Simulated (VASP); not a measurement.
# NaNiO2 (C2/m) in VASP: single point with LDA

Aim: the single point of NaNiO2 with LDA.

Everything below comes from runs of VASP 6.6.1. Logs are shortened: lines on timing, memory, paths and dates and some standing lists are left out, and cuts for length are marked.

### Step 1. Starting point

Symmetry: C2/m, No. 12, monoclinic system. The conventional cell has a = 5.330 Å, b = 2.860 Å, c = 5.590 Å, α = 90.00°, β = 110.50°, γ = 90.00°. Na (site symmetry 2/m) is surrounded by 6 O at 2.29 to 2.34 Å. Around Ni (site symmetry 2/m) lie 6 O at 1.95 to 2.17 Å. O (site symmetry m) is surrounded by 3 Ni at 1.95 to 2.17 Å.

### Step 2. Single point, LDA

File INCAR:

```
SYSTEM = NaNiO2
ALGO = Normal
EDIFF = 1E-6
ENCUT = 520
ISIF = 2
ISMEAR = 0
LASPH = .TRUE.
LCHARG = .TRUE.
LELF = .TRUE.
LREAL = .FALSE.
LVHAR = .TRUE.
LWAVE = .FALSE.
NBANDS = 22
NELM = 60
PREC = Accurate
SIGMA = 0.08
```

File KPOINTS:

```
k-points
0
G
  10 10 4
  0 0 0
```

File POSCAR:

```
NaNiO2
1.0
   -2.0324491700     -0.0101237700     -2.2396814300
   -0.0101237700     -2.0324491700     -2.2396814300
   -2.3613082800     -2.3613082800      4.4829171700
Na Ni O
1 1 2
Direct
    0.5000000000      0.5000000000      0.5000000000
    0.0000000000      0.0000000000      0.0000000000
    0.2780000000      0.2780000000      0.7950000000
    0.7220000000      0.7220000000      0.2050000000
```

Potentials or basis: VASP PAW LDA potentials, release 64 (Na_pv, Ni, O).

On the command line:

```sh
$ cat potpaw_LDA.64/Na_pv/POTCAR potpaw_LDA.64/Ni/POTCAR potpaw_LDA.64/O/POTCAR > POTCAR
$ mpirun -np 1 vasp_std > vasp.out
```

OUTCAR:

```text
SYSTEM = NaNiO2
   EDIFF = 1E-6
   ENCUT = 520
   ISIF = 2
   ISMEAR = 0
   LASPH = .TRUE.
   LREAL = .FALSE.
   NELM = 60
   PREC = Accurate

 ion  position               nearest neighbor table
   1  0.500  0.500  0.500-   3 2.29   3 2.29   4 2.29   4 2.29   3 2.34   4 2.34
   2  0.000  0.000  0.000-   4 1.95   4 1.95   3 1.95   3 1.95   3 2.17   4 2.17
   3  0.278  0.278  0.795-   2 1.95   2 1.95   2 2.17   1 2.29   1 2.29   1 2.34
   4  0.722  0.722  0.205-   2 1.95   2 1.95   2 2.17   1 2.29   1 2.29   1 2.34

  LATTYP: Found a base centered monoclinic cell.
 ALAT       =     5.3300000058
 B/A-ratio  =     0.5365853668
 C/A-ratio  =     1.0487804856
 COS(beta)  =    -0.3502073820

  Lattice vectors:

 A1 = (  -2.0324491700,  -0.0101237700,  -2.2396814300)
 A2 = (  -0.0101237700,  -2.0324491700,  -2.2396814300)
 A3 = (  -2.3613082800,  -2.3613082800,   4.4829171700)

Analysis of symmetry for initial positions (statically):
=====================================================================
 Subroutine PRICEL returns:
 Original cell was already a primitive cell.

 Routine SETGRP: Setting up the symmetry group for a
 base centered monoclinic supercell.

 Subroutine GETGRP returns: Found  4 space group operations
 (whereof  4 operations were pure point group operations)
 out of a pool of  4 trial point group operations.

The static configuration has the point symmetry C_2h.

Analysis of symmetry for dynamics (positions and initial velocities):
=====================================================================
 Subroutine PRICEL returns:
 Original cell was already a primitive cell.

 Routine SETGRP: Setting up the symmetry group for a
 base centered monoclinic supercell.

 Subroutine GETGRP returns: Found  4 space group operations
 (whereof  4 operations were pure point group operations)
 out of a pool of  4 trial point group operations.

The dynamic configuration has the point symmetry C_2h.

 Subroutine INISYM returns: Found  4 space group operations
 (whereof  4 operations are pure point group operations),
 and found     1 'primitive' translations

----------------------------------------------------------------------------------------

                                     Primitive cell

  volume of cell :      39.9082

  direct lattice vectors                    reciprocal lattice vectors
    -2.032449170 -0.010123770 -2.239681430    -0.360824633  0.133655632 -0.119657809
    -0.010123770 -2.032449170 -2.239681430     0.133655632 -0.360824633 -0.119657809
    -2.361308280 -2.361308280  4.482917170    -0.113494445 -0.113494445  0.103506096

  length of vectors
     3.024421437  3.024421437  5.589999995     0.402959347  0.402959347  0.190985575

  position of ions in fractional coordinates (direct lattice)
     0.500000000  0.500000000  0.500000000
     0.000000000  0.000000000  0.000000000
     0.278000000  0.278000000  0.795000000
     0.722000000  0.722000000  0.205000000

  ion indices of the primitive-cell ions
   primitive index   ion index
                 1           1
                 2           2
                 3           3
                 4           4

----------------------------------------------------------------------------------------

 KPOINTS: k-points

Automatic generation of k-mesh.
 Grid dimensions read from file:
 generate k-points for:   10   10    4

 Generating k-lattice:

  Cartesian coordinates                     Fractional coordinates (reciprocal lattice)
    -0.036082463  0.013365563 -0.011965781     0.100000000 -0.000000000  0.000000000
     0.013365563 -0.036082463 -0.011965781    -0.000000000  0.100000000  0.000000000
    -0.028373611 -0.028373611  0.025876524     0.000000000  0.000000000  0.250000000

  Length of vectors
     0.040295935  0.040295935  0.047746394

  Shift w.r.t. Gamma in fractional coordinates (k-lattice)
     0.000000000  0.000000000  0.000000000

 Subroutine IBZKPT returns following result:
 ===========================================

 Found    117 irreducible k-points:

 Following reciprocal coordinates:
            Coordinates               Weight
  0.000000  0.000000  0.000000      1.000000
  0.100000  0.000000 -0.000000      4.000000
  0.200000  0.000000 -0.000000      4.000000
  0.300000  0.000000 -0.000000      4.000000
  0.400000  0.000000  0.000000      4.000000
  0.500000  0.000000 -0.000000      2.000000
[... 16 lines left out ...]
  0.300000  0.300000 -0.000000      2.000000
  0.400000  0.300000 -0.000000      4.000000
 [... further k-points ...]
   k-points           NKPTS =    117   k-points in BZ     NKDIM =    117   number of bands    NBANDS=     22
   number of dos      NEDOS =    301   number of ions     NIONS =      4
   total plane-waves  NPLWV =  24192
   dimension x,y,z NGX =    24 NGY =   24 NGZ =   42
   dimension x,y,z NGXF=    48 NGYF=   48 NGZF=   84
   ions per type =               1   1   2
   NGX,Y,Z   is equivalent  to a cutoff of  13.19, 13.19, 12.49 a.u.
   NGXF,Y,Z  is equivalent  to a cutoff of  26.38, 26.38, 24.98 a.u.
 SYSTEM =  NaNiO2
   PREC   = accura    normal or accurate (medium, high low for compatibility)
   ISTART =      0    job   : 0-new  1-cont  2-samecut
   ICHARG =      2    charge: 1-file 2-atom 10-const
   ISPIN  =      1    spin polarized calculation?
   LNONCOLLINEAR =      F non collinear calculations
   LSORBIT =      F    spin-orbit coupling
   LASPH  =      T    aspherical Exc in radial PAW
   ENCUT  =  520.0 eV  38.22 Ry    6.18 a.u.   5.62  5.62 10.39*2*pi/ulx,y,z
   NELM   =     60;   NELMIN=  2; NELMDL= -5     # of ELM steps
   EDIFF  = 0.1E-05   stopping-criterion for ELM
   LREAL  =      F    real-space projection
   EDIFFG = 0.1E-04   stopping-criterion for IOM
   NSW    =      0    number of steps for IOM
   IBRION =     -1    ionic relax: 0-MD 1-quasi-New 2-CG
   NFREE  =      0    steps in history (QN), initial steepest desc. (CG)
   ISIF   =      2    stress and relaxation
   ISYM   =      2    0-nonsym 1-usesym 2-fastsym
   POTIM  = 0.5000    time-step for ionic-motion
   TEBEG  =    0.0;   TEEND  =   0.0 temperature during run
   PSTRESS=    0.0 pullay stress
   NELECT =      29.0000    total number of electrons
   NUPDOWN=      -1.0000    fix difference up-down
   EMIN   =  10.00;   EMAX   =-10.00  energy-range for DOS
   EFERMI =   0.00;   METHOD = LEGACY
   ISMEAR =     0;   SIGMA  =   0.08  broadening in eV -4-tet -1-fermi 0-gaus
   EFERMI_NEDOS =   21; number of points for ismear=-14 and -15
   IALGO  =     38    algorithm
   IMIX   =      4    mixing-type and parameters
     AMIX     =   0.40;   BMIX     =  1.00
     AMIX_MAG =   1.60;   BMIX_MAG =  1.00
  volume/ion in A,a.u.               =       9.98        67.33
  Fermi-wavevector in a.u.,A,eV,Ry     =   1.471815  2.781327 29.473482  2.166240
  Thomas-Fermi vector in A             =   2.586905
   LORBIT       =      0    0 simple, 1 ext, 2 COOP (PROOUT), +10 PAW based schemes
   GGA     = CA    functional components
   LHFCALC =     F    Hartree Fock is set to
   AEXX    =    0.0000 exact exchange contribution
   IVDW    =     0    specifies the selected vdW correction
   LEPSILON=     F    determine dielectric tensor
   LRPA    =     F    only Hartree local field effects (RPA)
 non-spin polarized calculation
 Gauss-broadening in eV      SIGMA  =   0.08
  energy-cutoff  :      520.00
  volume of cell :       39.91
 maximum number of plane-waves:      1092
   NGX = 11   NGY = 11   NGZ = 21

 number of electron      28.9999986 magnetization

 Free energy of the ion-electron system (eV)
  ---------------------------------------------------
  ext. energy  EPLUGINS =         0.00000000
  ---------------------------------------------------
  free energy    TOTEN  =       -23.92503784 eV

  energy without entropy =      -23.90799324  energy(sigma->0) =      -23.91651554

 E-fermi :   4.5724     XC(G=0): -11.8690

 val. band max:        4.5670952161   @ k =   0.4000   0.4000   0.2500
 cond. band min:       4.5752550674   @ k =   0.5000   0.4000   0.5000
 fundamental gap:      0.0081598512
 Fermi energy:         4.5723984750

 k-point     1 :       0.0000    0.0000    0.0000
  band No.  band energies     occupation
      1     -18.0972      2.00000
      2     -17.8984      2.00000
      3     -17.8835      2.00000
      4     -14.5053      2.00000
      5     -12.9575      2.00000
      6      -1.8864      2.00000
[... 14 lines left out ...]
     21      21.2022      0.00000
     22      21.7860      0.00000

 k-point     2 :       0.1000    0.0000   -0.0000
  band No.  band energies     occupation
      1     -18.0830      2.00000
      2     -17.9242      2.00000
      3     -17.9012      2.00000
      4     -14.3886      2.00000
      5     -12.9573      2.00000
      6      -1.7216      2.00000
[... 14 lines left out ...]
     21      20.1027      0.00000
     22      20.8510      0.00000

 k-point     3 :       0.2000    0.0000   -0.0000
  band No.  band energies     occupation
      1     -18.0454      2.00000
      2     -18.0165      2.00000
      3     -17.9184      2.00000
      4     -14.0790      2.00000
      5     -12.9505      2.00000
      6      -1.2811      2.00000
[... 14 lines left out ...]
     21      18.4102      0.00000
     22      20.7519      0.00000

 k-point     4 :       0.3000    0.0000   -0.0000
  band No.  band energies     occupation
      1     -18.1258      2.00000
      2     -17.9971      2.00000
      3     -17.9383      2.00000
      4     -13.6809      2.00000
      5     -12.9324      2.00000
      6      -1.0517      2.00000
[... 14 lines left out ...]
     21      17.4444      0.00000
     22      20.6480      0.00000

 k-point     5 :       0.4000    0.0000    0.0000
  band No.  band energies     occupation
      1     -18.2095      2.00000
      2     -17.9584      2.00000
      3     -17.9541      2.00000
      4     -13.3291      2.00000
      5     -12.9228      2.00000
      6      -1.6648      2.00000
[... 417 lines left out ...]
 k-point    22 :      -0.2000    0.2000    0.0000
  band No.  band energies     occupation
      1     -18.1708      2.00000
      2     -17.9764      2.00000
      3     -17.9549      2.00000
      4     -13.4499      2.00000
      5     -12.9349      2.00000
      6      -1.2195      2.00000
[... 14 lines left out ...]
     21      17.2884      0.00000
     22      18.9126      0.00000

 k-point    23 :       0.3000    0.3000   -0.0000
  band No.  band energies     occupation
      1     -18.1125      2.00000
      2     -18.0077      2.00000
      3     -17.9120      2.00000
      4     -13.7200      2.00000
      5     -13.0536      2.00000
      6      -1.3350      2.00000
[... 14 lines left out ...]
     21      16.7524      0.00000
     22      20.7061      0.00000

 k-point    24 :       0.4000    0.3000   -0.0000
  band No.  band energies     occupation
      1     -18.1430      2.00000
      2     -17.9867      2.00000
      3     -17.9411      2.00000
      4     -13.5060      2.00000
      5     -13.0446      2.00000
      6      -1.5469      2.00000
[... 14 lines left out ...]
     21      16.9004      0.00000
     22      19.9794      0.00000

 [... further k-points ...]
[... 5 lines left out ...]
  --------------------------------------------------------------------------------------
  -------------------------------------------------------------------------------------
  Total       -3.6279608     -3.6279608     -2.4335960     -0.2584472      0.2078786      0.2078821
  in kB     -145.6499980   -145.6499980    -97.7004075    -10.3757569      8.3456013      8.3457412
  external PRESSURE =    -129.6668012 kB  Pullay stress =       0.0000000 kB

 VOLUME and BASIS-vectors are now :
 -----------------------------------------------------------------------------
  energy-cutoff  :      520.00
  volume of cell :       39.91
      direct lattice vectors                 reciprocal lattice vectors
    -2.032449170 -0.010123770 -2.239681430    -0.360824633  0.133655632 -0.119657809
    -0.010123770 -2.032449170 -2.239681430     0.133655632 -0.360824633 -0.119657809
    -2.361308280 -2.361308280  4.482917170    -0.113494445 -0.113494445  0.103506096

 POSITION                                       TOTAL-FORCE (eV/Angst)
 -----------------------------------------------------------------------------------
     -2.20194     -2.20194      0.00178         0.000000     -0.000000      0.000000
      0.00000      0.00000      0.00000         0.000000     -0.000000      0.000000
     -2.44508     -2.44508      2.31866        -0.980981     -0.980981      0.517634
     -1.95881     -1.95881     -2.31510         0.980981      0.980981     -0.517634
 -----------------------------------------------------------------------------------
    total drift:                               -0.000000     -0.000000     -0.000000

  FREE ENERGIE OF THE ION-ELECTRON SYSTEM (eV)
  ---------------------------------------------------
  free  energy   TOTEN  =       -23.9250378369 eV

  energy  without entropy=      -23.9079932414  energy(sigma->0) =      -23.91651554
```

Run time: 36 s. Hardware: 1 thread of Intel Xeon 6975P-C (Granite Rapids), shared host; peak memory 0.21 GiB.

Results:

```
Free energy            : -23.9250 eV
Pressure               : -13.0 GPa
Largest force          : 1.481 eV/Å
Band gap on the k mesh : none (metal or under the smearing width)
```

Forces on the atoms (eV/Å):
```
Na   0.000  0.000  0.000
Ni   0.000  0.000  0.000
O   -0.981 -0.981  0.518
O    0.981  0.981 -0.518
```

Stress tensor (GPa, compression positive):
```
-14.56  -1.04   0.83
 -1.04 -14.56   0.83
  0.83   0.83  -9.77
```

Caveat: an odd number of electrons without spin polarisation forces a metal; a magnetic or distorted state may lie lower; the run has no spin polarisation; semilocal functionals often make such compounds metallic where correlation or magnetic order opens a gap, which also shifts bond lengths. With open d or f shells a metallic result of LDA can be an artefact of self-interaction; +U or a hybrid may open a gap.
